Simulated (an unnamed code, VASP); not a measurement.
# SnSb (Stistaite) in two plane-wave programs, part 2 of 2

Wanted: the spread between two codes on one cell, functional and k mesh. The cell is taken from a series of runs on this material, whose earlier steps may have relaxed, scaled, displaced or heated it; both programs get it as it stands.

VASP 6.6.1 and the unnamed code.

So far: Set-up; VASP: zone-centre phonons, LDA, pair 1.

### Step 3. The unnamed code: zone-centre phonons, LDA, pair 1

Level of this step: the unnamed code beside VASP: Kohn-Sham DFT, plane waves, LDA (unnamed code).

The unnamed code runs on its default PAW (the set named soft_2) files.

The same cell, functional (in two slightly different forms), mesh and smearing now go to the unnamed code.

Input file input.yaml:

```yaml
crystal:
  lattice:
    - [2.1333753948, 1.2317048585, 3.4921179919]
    - [-2.1333753948, 1.2317048585, 3.4921179919]
    - [0.0, -2.4634097169, 3.492117992]
  atoms:
    - { symbol: Sn, position: [0.0, 0.0, 0.0] }
    - { symbol: Sb, position: [0.5, 0.5, 0.5] }
kpoints:
  mp_grid: { grid: [6, 6, 6] }
hamiltonian:
  xc: lda
scf:
  occupations: { method: gaussian, width: 0.1 }
output:
  eigenvalues: true
basis:
  ecutwfc: 260.0
phonons:
  method: dfpt
```

Launch:

```
$ dft run input.yaml --threads 4 --pin off --max-ram 7168MiB --backend cpu --events-out ev --progress --plain --runs-dir out
```

Numbers of over 12 decimals in the logs are rounded to 6 here.

What it wrote:

```text
Warning: basis.ecutwfc = 260 eV is below the records' recommended 420 eV, and the density's cutoff is lower with it unless basis.ecutrho_ratio is high enough to keep the records' density cutoff: compare with a run at a higher cutoff
Engine: dft, aarch64-unknown-linux-gnu
Pseudopotentials: kind: paw
Pseudopotential: Sn, paw, valence charge 14, recommended cutoff 420 eV (normal), Sn.paw
Pseudopotential: Sb, paw, valence charge 15, recommended cutoff 420 eV (normal), Sb.paw
Functional definition: SPW92
  exchange = slater_x
  correlation = pw_c
Crystal: 2 atoms, lattice volume = 55.057 Å³
Basis set: ecut = 260 eV, 531 PW (Γ), exchange–correlation on 48×48×48 points (8 copies of the dense FFT grid, shifted against one another)
Bands: 19, of which v1, the nominal top of the filled ones, is band 15 counted from 1 (14 counted from 0)
Symmetry: 12 space group operations
k-points: 68 of 216 (irreducible under 2 space group operations, time reversal used)
Non-local potential: Sn, projectors of the file, l = 0: 2, l = 1: 2, l = 2: 2, l = 3: 2
Non-local potential: Sb, projectors of the file, l = 0: 2, l = 1: 2, l = 2: 2, l = 3: 2
PAW form: soft (Blöchl's): semilocal exchange-correlation on the pseudo side does not see the compensation charge
PAW frozen core: Sn, regenerated for the run's functional, and the local potential with it (the file was generated under x = pbe(κ = 0.804, μ = 0.219515), c = pbe(β = 0.066725))
PAW frozen core: Sb, regenerated for the run's functional, and the local potential with it (the file was generated under x = pbe(κ = 0.804, μ = 0.219515), c = pbe(β = 0.066725))
PAW one-centre angular grid: Sn, 590 points (default); XC on 64 Gauss nodes
PAW one-centre angular grid: Sb, 590 points (default); XC on 64 Gauss nodes
Initial density: superposition of atomic densities (neutral atoms: chi_scale 0, normalization atom), corrected by the library's trained network
Initial wavefunctions: pseudopotential atomic-orbital guess
Functional: x = slater, c = lda
SCF iter   1: F=—  HF=-12214.480168 eV  |F-HF|=—  |Δ(HF+E_count)|=         —  Δρ=1.59e-2  dr2=5.41e-2  ethr=1.77e-3  ⟨swp⟩=6.3  Hψ=6186  notcnv=0
preconditioner: auto → none  [insulator: Δε(μ)=0.252 eV  Ē_g=17.731 eV  σ=0.100 eV  W_gap=0.53  n_scr=14 (ndim 8)  ℏωp=21.8 eV  f_vac=0.000  D(μ)=1.46/eV (n_scr^D=14)  ε∞_Penn≈2.5]
SCF iter   2: F=—  HF=-12214.444159 eV  |F-HF|=—  |Δ(HF+E_count)|=   3.60e-2  Δρ=4.67e-3  dr2=4.16e-3  ethr=1.87e-4  ⟨swp⟩=2.0  Hψ=3105  notcnv=0  defer=22
SCF iter   3: F=—  HF=-12214.442247 eV  |F-HF|=—  |Δ(HF+E_count)|=   1.91e-3  Δρ=1.26e-3  dr2=3.96e-4  ethr=1.43e-5  ⟨swp⟩=2.0  Hψ=2259  notcnv=0  defer=22
SCF iter   4: F=—  HF=-12214.442143 eV  |F-HF|=—  |Δ(HF+E_count)|=   1.04e-4  Δρ=2.62e-4  dr2=6.39e-5  ethr=1.37e-6  ⟨swp⟩=3.0  Hψ=2268  notcnv=0  defer=22
SCF iter   5: F=—  HF=-12214.442119 eV  |F-HF|=—  |Δ(HF+E_count)|=   2.40e-5  Δρ=6.28e-5  dr2=1.71e-6  ethr=2.20e-7  ⟨swp⟩=2.0  Hψ=1911  notcnv=0  defer=22
SCF iter   6: F=—  HF=-12214.442118 eV  |F-HF|=—  |Δ(HF+E_count)|=   7.96e-7  Δρ=3.56e-6  dr2=3.38e-9  ethr=5.90e-9  ⟨swp⟩=1.2  Hψ=1286  notcnv=0  defer=22
SCF iter   7: F=—  HF=-12214.442118 eV  |F-HF|=—  |Δ(HF+E_count)|=   3.91e-9  Δρ=6.89e-7  dr2=2.05e-10  ethr=1.16e-11  ⟨swp⟩=2.0  Hψ=2257  notcnv=0  defer=22
SCF iter   8: F=—  HF=-12214.442118 eV  |F-HF|=—  |Δ(HF+E_count)|=  2.73e-11  Δρ=1.44e-7  dr2=1.71e-11  ethr=1.00e-12  ⟨swp⟩=2.0  Hψ=1577  notcnv=0  defer=22
SCF iter   9: F=-12214.442118 eV  HF=-12214.442118 eV  |F-HF|=1.82e-12  |Δ(HF+E_count)|=  3.64e-12  Δρ=3.82e-8  dr2=1.14e-12  ethr=1.00e-12  ⟨swp⟩=6.3  Hψ=5037  notcnv=0
SCF 1 converged in 9 iterations: F = -12214.442118 eV  dr2 = 1.14e-12
  greatest PAW one-centre occupation: 1.007 electrons in one spin orbital (limit 2), on the Sb atom at site 1 (counted from 0), in its partial waves of l = 2
DFPT response loops at Γ: preconditioner auto → Kerker (q_TF=auto, 2.452 Å⁻¹) (partly filled bands, converged f_vac=0.000); β = 1.00, the filter's whole step (`scf.mixing.beta` (0.50) is not read by the response loops under this deck's `scf.mixing.preconditioner`; to damp them name `kerker` or `kerker_dos`, under which they read `scf.mixing.beta`, and type it under 1.00, their step now; both keys bind the ground state too); Broyden in place of MSR1
SCF converged after 9 iterations
Free energy (F): -12214.442118 eV
Harris-Foulkes:  -12214.442118 eV  (|F-HF|=1.82e-12)
Internal energy: -12214.434731 eV  (E = F + TS)
E sigma→0 (E₀):  -12214.438424 eV
Entropy (-TS):   -0.007387 eV (-3.694 meV/atom)
Fermi energy:    10.274478 eV
--- Per-component energies (eV) ---
  E_band       = -246.499905
  E_kinetic    = 404.455396
  E_local      = -2399.189201  (includes V_loc(G=0)·N_el)
  E_nonlocal   = 333.493984
  E_hartree    = 1231.917058
  E_xc         = -518.882131
  E_vxc        = -198.357580  (∫ρ·V_xc dr)
  E_paw        = -8420.244252  (= ΣΔE_a)
  E_vpaw       = -850.736641  (= ΣTr[D̂ρ^β])
  E_aug_tail   = -0.000013  (compensation charges beyond the density's cutoff)
  E_ewald      = -2846.969294
  E_core_change = 0.983722  (= ΣΔE_core)
  E_smearing   = -0.007387  (= −TS)
  E_closure    = -0.000000  (closes the sum)
  Σ components = -12214.442118   (vs F -12214.442118, Δ=0.00e0)
--- Band table (eV; the first three rows and the last of 68) ---
  k-point 0: bands = [... 11 lower, 8.1107, 9.5812, 9.6102, 9.6102, 15.1247, 15.1247, 15.1347, 15.9179]
  k-point 1: bands = [... 11 lower, 6.1755, 9.6370, 9.6598, 10.8079, 13.8642, 13.8664, 14.1406, 15.8335]
  k-point 2: bands = [... 11 lower, 3.6988, 9.8906, 9.9068, 11.4175, 12.2057, 12.2108, 12.8290, 17.4523]
  k-point 67: bands = [... 11 lower, 2.0896, 10.2581, 10.2581, 11.3461, 11.3461, 11.7183, 12.1326, 20.0245]
--- Phonons (Γ-DFPT): 4 representative perturbations + reference, on 68 of 216 k-points (Σ response iterations 12) ---
  k mesh reduced under 2 symmetry operations, with k and −k counted as one. Each operation leaves every solved perturbation unchanged. A smaller set is not used because it would not reduce the number of displacements times k-points to solve
  ASR residual: 3.459e-5 → 0.000e0 eV/Å²; symmetrization residual: 1.548e-5 eV/Å²
  ASR residual per site (eV/Å²): 3.46e-5 8.63e-6
  Γ frequencies (cm⁻¹): 0.00 0.00 0.00 104.52 105.33 105.33
  non-analytic LO–TO correction: not included (Born effective charges unavailable; polar crystals: no LO–TO splitting at Γ)
```

The job ended after 8.5 s (4 threads of Arm Neoverse N1, shared host; peak memory 0.43 GiB).

### Step 4. Side by side

Known differences besides the potentials themselves: the two LDA forms differ slightly; the data sets hold 29 valence electrons in the unnamed code (on its default PAW (the set named soft_2) files) and 19 in VASP; the cutoff is 260 eV in the unnamed code and 500 eV in VASP; VASP's log shows a relativistic correction to its local exchange, the unnamed code's none; the unnamed code's log warns that its cutoff lies below the recommended one. Total energies have different zeros and are not compared.

Both answers:

```
                  quantity  unnamed  VASP  difference
     optical mode 1 (cm⁻¹)   104.5  102.1     +2.42 %
optical mode 2 to 3 (cm⁻¹)   105.3  102.8     +2.46 %
```

Modes are paired by rising frequency, not by their patterns, so a pair may set unlike modes beside each other; they are those without the splitting of longitudinal modes.

### Step 5. The unnamed code: zone-centre phonons, LDA, pair 2

Second derivatives magnify differences that forces hide, and they need a tight electronic threshold.

The cell is taken from a series of runs on this material, whose earlier steps may have relaxed, scaled, displaced or heated it; both programs get it as it stands.

input.yaml, as its differences from that of step 3:

```diff
@@ -20 +20,9 @@
   method: dfpt
+  qmesh: [2, 2, 2]
+  temperatures: { t_max: 1000, t_step: 50 }
+  qpath:
+    path:
+      - [[0.0, 0.0, 0.0], [0.5, 0.5, 0.5], [0.75039711, 0.24960289, 0.5]]
+      - [[0.5, -0.24960289, 0.24960289], [0.5, 0.0, 0.0], [0.0, 0.0, 0.0], [0.37480144, -0.37480144, 0.0]]
+      - [[0.62519856, 0.0, 0.37480144], [0.5, 0.0, 0.5], [0.0, 0.0, 0.0]]
+    npoints: 10
```

What it wrote:

```text
[...]
Crystal: 2 atoms, lattice volume = 55.057 Å³
Basis set: ecut = 260 eV, 531 PW (Γ), exchange–correlation on 48×48×48 points (8 copies of the dense FFT grid, shifted against one another)
Bands: 19, of which v1, the nominal top of the filled ones, is band 15 counted from 1 (14 counted from 0)
Symmetry: 12 space group operations
k-points: 32 of 216
[...]
largest difference from the sums on the solved wave vectors: F 2.36e-2 eV, S 5.59e-5 and C_V 3.23e-5 eV/K
  zero-point energy: 0.034612 eV/cell   skipped modes (ω ≤ 0): 3   left out of the sums: 8.57e-5 of the cell's modes: C_V's classical limit lies that fraction below 3 k_B per atom; for a crystal, a wire or a layer, F and S can be off by more, and a phonons.interpolated_qmesh denser along its periods is the remedy for the sampling
[key lines of the parts left out:]
SCF converged after 9 iterations
Free energy (F): -12214.442118 eV
Fermi energy:    10.274478 eV
```

Run time: 30 s. Hardware: 4 threads of Arm Neoverse N1, shared host; peak memory 0.53 GiB.

### Step 6. VASP: zone-centre phonons, LDA, pair 2

The same cell, functional (in two slightly different forms), mesh and smearing now go to VASP, with its own data sets.

Input file INCAR:

```
SYSTEM = SnSb
PREC = Accurate
ENCUT = 500
EDIFF = 1E-08
NELM = 120
ISMEAR = 0
SIGMA = 0.1
LREAL = .FALSE.
ALGO = Normal
GGA = CA
NBANDS = 15
LORBIT = 11
LWAVE = .FALSE.
LCHARG = .FALSE.
ISIF = 2
IBRION = 8
LASPH = .TRUE.
GGA_COMPAT = .FALSE.
KPAR = 2
```

Input file POSCAR:

```
SnSb
1.0
    2.1333753948      1.2317048585      3.4921179919
   -2.1333753948      1.2317048585      3.4921179919
    0.0000000000     -2.4634097169      3.4921179920
Sn Sb
1 1
Direct
    0.0000000000      0.0000000000      0.0000000000
    0.5000000000      0.5000000000      0.5000000000
```

Input file KPOINTS:

```
Automatic mesh
0
Gamma
6 6 6
0 0 0
```

The projector-augmented-wave data sets are Sn_d and Sb (LDA family, release 64).

Launch:

```
$ mpirun -np 2 vasp_std
```

What it wrote:

```text
[... set-up lines as in an earlier step ...]
 entering main loop
       N       E                     dE             d eps       ncg     rms          rms(c)
[... 13 cycles as in an earlier step ...]
   1 F= -.93631316E+01 E0= -.93594287E+01  d E =-.740587E-02
 Linear response reoptimize wavefunctions to high precision
[... 2 cycles as in an earlier step ...]
 Linear response DOF=           4
 Linear response progress:
  Degree of freedom:   1/  4
       N       E                     dE             d eps       ncg     rms          rms(c)
[... 17 cycles as in an earlier step ...]
 first order change of Fermi-energy   0.41227E-04
 force on displaced ion       1 direction 1 :  -2.341  -0.000  -0.000
 Linear response progress:
  Degree of freedom:   2/  4
       N       E                     dE             d eps       ncg     rms          rms(c)
[... 14 cycles as in an earlier step ...]
 first order change of Fermi-energy  -0.21224E-03
 force on displaced ion       1 direction 3 :   0.000  -0.000  -2.303
 Linear response progress:
  Degree of freedom:   3/  4
       N       E                     dE             d eps       ncg     rms          rms(c)
[... 10 cycles as in an earlier step ...]
 first order change of Fermi-energy  -0.48627E-04
 force on displaced ion       2 direction 1 :  -2.331  -0.000   0.000
 Linear response progress:
  Degree of freedom:   4/  4
       N       E                     dE             d eps       ncg     rms          rms(c)
[... 10 cycles as in an earlier step ...]
 first order change of Fermi-energy   0.64594E-03
 force on displaced ion       2 direction 3 :   0.000  -0.000  -2.301
 Linear response finished
```

Hardware: 2 MPI ranks of Intel Xeon Platinum 8488C (Sapphire Rapids), shared host.

OUTCAR, selected parts (step 6):

```text
[... 4 parts as in an earlier step ...]
```

### Step 7. Side by side

What differs besides the data sets and the points named for the pairs above, as far as they apply: VASP's run holds the zone centre alone; the data sets hold 29 valence electrons in the unnamed code (on its default PAW (the set named soft_2) files) and 19 in VASP. Total energies have different zeros and are not compared.

Compared:

```
                  quantity  unnamed  VASP  difference
     optical mode 1 (cm⁻¹)   104.5  102.1     +2.42 %
optical mode 2 to 3 (cm⁻¹)   105.3  102.8     +2.46 %
```

Modes are paired by rising frequency, not by their patterns, so a pair may set unlike modes beside each other; they are those without the splitting of longitudinal modes.

### Step 8. Results

```
r.m.s. difference of the optical zone-centre modes, each program's sorted by frequency (zone-centre phonons, LDA, pair 1) : 2.5 cm⁻¹
difference in optical mode 2 to 3 (zone-centre phonons, LDA, pair 1)                                                      : +2.5 %
r.m.s. difference of the optical zone-centre modes, each program's sorted by frequency (zone-centre phonons, LDA, pair 2) : 2.5 cm⁻¹
difference in optical mode 2 to 3 (zone-centre phonons, LDA, pair 2)                                                      : +2.5 %
```

**Reading.** The r.m.s. difference of the optical zone-centre modes, each program's sorted by frequency is 2.5 cm⁻¹ (zone-centre phonons, LDA, pair 1). The data sets hold unlike numbers of valence electrons (29 in the unnamed code and 19 in VASP), so part of the differences may come from the potentials. Among the rows given in per cent, the largest difference of the zone-centre phonons, LDA, pair 1 pair is in optical mode 2 to 3, +2.5 %. Among the rows given in per cent, the largest difference of the zone-centre phonons, LDA, pair 2 pair is in optical mode 2 to 3, +2.5 %. Pairs 1 and 2 hold one cell, so they aren't independent. 1 further pair of this series is not shown here. How closely two codes agree says nothing of how well the functional describes the real material.

[Lines on the potential files, build, host, timing and source positions are cut from VASP's logs without a mark.]

[Logs are printed without paths, hosts, clocks, repeated set-up lines and the standing remarks that a program may print on its own settings, such as how far it seeks lower states.]

[Hosts, paths, dates, database ids (printed as entryN), source tags and the programs' standing remarks are cut or masked in the printed files.]

[VASP runs that did not converge can be left out without a line of their own.]
